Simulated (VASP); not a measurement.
FeCu under changes of volume

One of the cells (12.068 Å³/atom); the others are scaled copies at fixed shape and fractional positions:

```
Cu Fe
1.0
     1.44780   -2.00110    0.00000
     1.44780    2.00110    0.00000
     0.00000    0.00000    4.16554
Cu Fe
1 1
Cartesian
  1.4478 0.0000 2.0828
  0.0000 0.0000 0.0000
```

The cell comes from a database or a generator and needn't be the stable form of this composition.

| Item | Value |
| --- | --- |
| Program | VASP 6.6.1 |
| Functional | r2SCAN |
| Potentials or basis | VASP PAW PBE potentials, release 64 (Cu, Fe) |
| Cutoff | 520 eV |
| k mesh | 11 × 11 × 7 |
| Occupations | fermi-dirac, width 0.05 eV |
| Spin | collinear spin, ferromagnetic start |
| Starting moments | [0.6, 3.0] μB |

```csv
volume (Å³/atom),energy over the lowest point (meV/atom),pressure (GPa),moment (μB per cell)
11.122,21.05,11.0,2.78
11.358,7.76,7.0,2.81
11.595,0.17,3.4,2.84
12.068,0.00,-3.0,2.88
12.305,6.47,-5.7,2.90
12.542,?,?,?
```

Task: What does the run at 12.542 Å³/atom give?

Result: Energy over the lowest point 16.81 meV/atom; pressure -8.0 GPa; moment 2.92 μB per cell.

Worked out: A Birch-Murnaghan fit of order 3 (a polynomial in V^(-2/3)) to the other rows has its minimum at 11.83 Å³/atom with B0 = V·E''(V) = 158 GPa and B' = 4.2 at fixed shape and positions, which overstates the stiffness. It gives 16.74 meV/atom at 12.542 Å³/atom, against the run's 16.81, and -dE/dV = -8.1 GPa, against -8.0. A straight line through the other rows of the moment, of slope 0.0998 μB per Å³/atom, extrapolates to 2.93 μB, against the run's 2.92.

Energies are extrapolated to zero smearing.

Caveats: the PAW data sets were made with another functional, which shifts forces and pressure a little.

Run times: 6 timed runs behind this (r2SCAN equation of state; inputs of 2 atoms) needed 2.3 to 2.6 min of wall time each (median 2.5 min), on one MPI rank of Intel Xeon 6975P-C (Granite Rapids). Launch command: `mpirun -np 1 vasp_std > vasp.out`. The hosts were shared, so the times are rough.
